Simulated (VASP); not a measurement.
# Gap, carriers and strain in ZnS (F-43m), part 3 of 7

The runs below take ZnS at its given cell and follow the band edges through several levels. The start is a cell from a database of measured crystal structures.

VASP 6.6.1, plane waves and PAW; the level of theory is named at each step.

So far, least gap on mesh and path (eV): step 3 (bands on a dense mesh, PBEsol) 1.98; step 5 (bands with spin-orbit coupling, PBEsol, spin-orbit coupling) 1.96.

The database entry behind the starting cell differs from later determinations by our own check (about 0.1 % short), so it need not match the best structure at ambient conditions.

## Step 6: Effective masses with spin-orbit coupling

Level of this step: PBEsol, spin-orbit coupling; plane waves and PAW (Zn, S) (VASP).

The masses are taken again with the coupling, at the edges of the step before.

The input, INCAR:

```
SYSTEM = ZnS
PREC = Accurate
ENCUT = 400
EDIFF = 1E-08
NELM = 100
ISMEAR = 0
SIGMA = 0.02
LREAL = .FALSE.
ALGO = Normal
GGA = PS
LNONCOLLINEAR = .TRUE.
MAGMOM = 0 0 0 0 0 0
NBANDS = 30
GGA_COMPAT = .FALSE.
LASPH = .TRUE.
LSORBIT = .TRUE.
LORBIT = 11
LWAVE = .FALSE.
LCHARG = .FALSE.
KPAR = 4
```

The input, POSCAR:

```
ZnS
1.0
    0.0000000000      2.7020000000      2.7020000000
    2.7020000000      0.0000000000      2.7020000000
    2.7020000000      2.7020000000      0.0000000000
Zn S
1 1
Direct
    0.7500000000      0.7500000000      0.7500000000
    0.0000000000      0.0000000000      0.0000000000
```

The input, KPOINTS:

```
Automatic mesh
0
Gamma
10 10 10
0 0 0
```

The input, KPOINTS_OPT:

```
points round the band edges
26
Reciprocal
  0.0000000000   0.0000000000   0.0000000000 1
  0.0000000000   0.0000000000   0.0000000000 1
 -0.0000000000  -0.0034402932  -0.0034402932 1
  0.0000000000   0.0034402932   0.0034402932 1
 -0.0034402932   0.0000000000  -0.0034402932 1
  0.0034402932   0.0000000000   0.0034402932 1
 -0.0034402932  -0.0034402932   0.0000000000 1
  0.0034402932   0.0034402932   0.0000000000 1
 -0.0000000000  -0.0129010997  -0.0129010997 1
  0.0000000000   0.0129010997   0.0129010997 1
 -0.0129010997   0.0000000000  -0.0129010997 1
  0.0129010997   0.0000000000   0.0129010997 1
 -0.0129010997  -0.0129010997   0.0000000000 1
  0.0129010997   0.0129010997   0.0000000000 1
 -0.0000000000  -0.0034402932  -0.0034402932 1
  0.0000000000   0.0034402932   0.0034402932 1
 -0.0034402932   0.0000000000  -0.0034402932 1
  0.0034402932   0.0000000000   0.0034402932 1
 -0.0034402932  -0.0034402932   0.0000000000 1
  0.0034402932   0.0034402932   0.0000000000 1
 -0.0000000000  -0.0129010997  -0.0129010997 1
  0.0000000000   0.0129010997   0.0129010997 1
 -0.0129010997   0.0000000000  -0.0129010997 1
  0.0129010997   0.0000000000   0.0129010997 1
 -0.0129010997  -0.0129010997   0.0000000000 1
  0.0129010997   0.0129010997   0.0000000000 1
```

Potentials, in the order of the species: Zn and S (PBE family, release 64).

Command:

```console
> mpirun -np 4 vasp_ncl
```

Log:

```text
[... set-up lines as in an earlier step ...]
 entering main loop
       N       E                     dE             d eps       ncg     rms          rms(c)
[... 11 cycles as in an earlier step ...]
DAV:  12    -0.758710849628E+01   -0.46378E-06   -0.36487E-06  5214   0.201E-02    0.506E-03
DAV:  13    -0.758710881994E+01   -0.32366E-06   -0.91097E-07  4854   0.899E-03    0.200E-03
DAV:  14    -0.758710880965E+01    0.10286E-07   -0.52817E-08  5108   0.359E-03    0.619E-04
DAV:  15    -0.758710880103E+01    0.86204E-08   -0.41944E-09  3762   0.900E-04
   1 F= -.75871088E+01 E0= -.75871088E+01  d E =-.151763E-27  mag=    -0.0000    -0.0000     0.0000
 Start KPOINTS_OPT (optional k-point list driver)
k-point batch [1-26\26]
       N       E                     dE             ncg
DAV:   1     0.203256229373E+04    0.17436E+04     1560
DAV:   2    -0.781079599497E+03   -0.28136E+04     1608
DAV:   3    -0.110290091687E+04   -0.32182E+03     1846
DAV:   4    -0.111108193568E+04   -0.81810E+01     1662
DAV:   5    -0.111117415261E+04   -0.92217E-01     1954
DAV:   6    -0.111117586541E+04   -0.17128E-02     1844
DAV:   7    -0.111117591208E+04   -0.46669E-04     2000
DAV:   8    -0.111117591346E+04   -0.13789E-05     1814
DAV:   9    -0.111117591350E+04   -0.46950E-07     1650
DAV:  10    -0.111117591350E+04   -0.14290E-08     1188
```

Elapsed: 78 s, on 4 MPI ranks of Intel Xeon Platinum 8259CL at 2.50GHz (Skylake/Cascade Lake), shared host; peak memory 1.3 GiB.

OUTCAR, selected parts (step 6):

```text
   NELECT =      18.0000    total number of electrons

 E-fermi :   2.1800

 k-point     1 :       0.0000    0.0000    0.0000
  band No.  band energies     occupation
    ...
     14       1.9745      1.00000
     15       2.0339      1.00000
     16       2.0339      1.00000
     17       2.0339      1.00000
     18       2.0339      1.00000
     19       3.9901      0.00000
     20       3.9901      0.00000
     21       8.2178      0.00000
     22       8.2178      0.00000
     23       8.3706      0.00000
    ...

  Total       -0.5051934     -0.5051934     -0.5051934      0.0000000      0.0000000      0.0000000
  in kB      -20.5155062    -20.5155062    -20.5155062      0.0000000      0.0000000      0.0000000
  external PRESSURE =     -20.5155062 kB  Pullay stress =       0.0000000 kB

 POSITION                                       TOTAL-FORCE (eV/Angst)
 -----------------------------------------------------------------------------------
      4.05300      4.05300      4.05300         0.000000     -0.000000      0.000000
      0.00000      0.00000      0.00000        -0.000000      0.000000     -0.000000
 -----------------------------------------------------------------------------------
    total drift:                                0.000001      0.000001      0.000001

  FREE ENERGIE OF THE ION-ELECTRON SYSTEM (eV)
  ---------------------------------------------------
  free  energy   TOTEN  =        -7.5871088010 eV

  energy  without entropy=       -7.5871088010  energy(sigma->0) =       -7.58710880

 Spin-Orbit-Coupling matrix elements
 Ion:    1  E_soc:     -0.0084360
 Ion:    2  E_soc:     -0.0017884

 magnetization (x)
# of ion       s       p       d       tot
------------------------------------------
    1        0.000  -0.000  -0.000  -0.000
    2        0.000   0.000   0.000   0.000
--------------------------------------------------
tot          0.000  -0.000  -0.000  -0.000

 magnetization (y)
# of ion       s       p       d       tot
------------------------------------------
    1        0.000  -0.000   0.000  -0.000
    2        0.000   0.000   0.000   0.000
--------------------------------------------------
tot          0.000  -0.000   0.000  -0.000

 magnetization (z)
# of ion       s       p       d       tot
------------------------------------------
    1       -0.000  -0.000  -0.000  -0.000
    2        0.000   0.000   0.000   0.000
--------------------------------------------------
tot          0.000   0.000  -0.000   0.000

[... 9 parts as in an earlier step ...]

[... 8 further parts left out ...]
```

This step gave:

* SCF cycles: 15
* Fermi energy: 2.18 eV
* pressure: -2.052 GPa

The spin moment in the PAW sphere vanishes on all atoms.

On-site spin-orbit energy by atom:

```tsv
atom	on-site spin-orbit energy (eV)
Zn1	-0.0084
S2	-0.0018
```

Central differences; holes have negative curvature. Effective masses along the Cartesian axes:

```tsv
edge	band from the gap	direction	step (Å⁻¹)	mass (electron masses)
VBM	-1	x	0.008	-0.7433
VBM	-2	x	0.008	-0.7432
VBM	-3	x	0.008	-0.2227
VBM	-4	x	0.008	-0.2227
VBM	-1	y	0.008	-0.7433
VBM	-2	y	0.008	-0.7432
VBM	-3	y	0.008	-0.2227
VBM	-4	y	0.008	-0.2227
VBM	-1	z	0.008	-0.7432
VBM	-2	z	0.008	-0.7431
VBM	-3	z	0.008	-0.2227
VBM	-4	z	0.008	-0.2227
VBM	-1	x	0.03	-0.6776
VBM	-2	x	0.03	-0.6776
VBM	-3	x	0.03	-0.2442
VBM	-4	x	0.03	-0.2442
VBM	-1	y	0.03	-0.6776
VBM	-2	y	0.03	-0.6776
VBM	-3	y	0.03	-0.2442
VBM	-4	y	0.03	-0.2442
VBM	-1	z	0.03	-0.6776
VBM	-2	z	0.03	-0.6776
VBM	-3	z	0.03	-0.2442
VBM	-4	z	0.03	-0.2442
CBM	1	x	0.008	0.1612
CBM	2	x	0.008	0.1612
CBM	1	y	0.008	0.1612
CBM	2	y	0.008	0.1612
CBM	1	z	0.008	0.1612
CBM	2	z	0.008	0.1612
CBM	1	x	0.03	0.1627
CBM	2	x	0.03	0.1627
CBM	1	y	0.03	0.1627
CBM	2	y	0.03	0.1627
CBM	1	z	0.03	0.1627
CBM	2	z	0.03	0.1627
```

(Continued in part 4 of 7.)

[Lines on the potential files, build, host, timing and source positions are cut from VASP's logs without a mark.]

[Logs are printed without paths, hosts, clocks, repeated set-up lines and the standing remarks that a program may print on its own settings, such as how far it seeks lower states.]

[Hosts, paths, dates, database ids (printed as entryN), source tags and the programs' standing remarks are cut or masked in the printed files.]

[In band tables of VASP the shares of atoms and orbitals are scaled to a sum of 1 inside the atoms' spheres.]
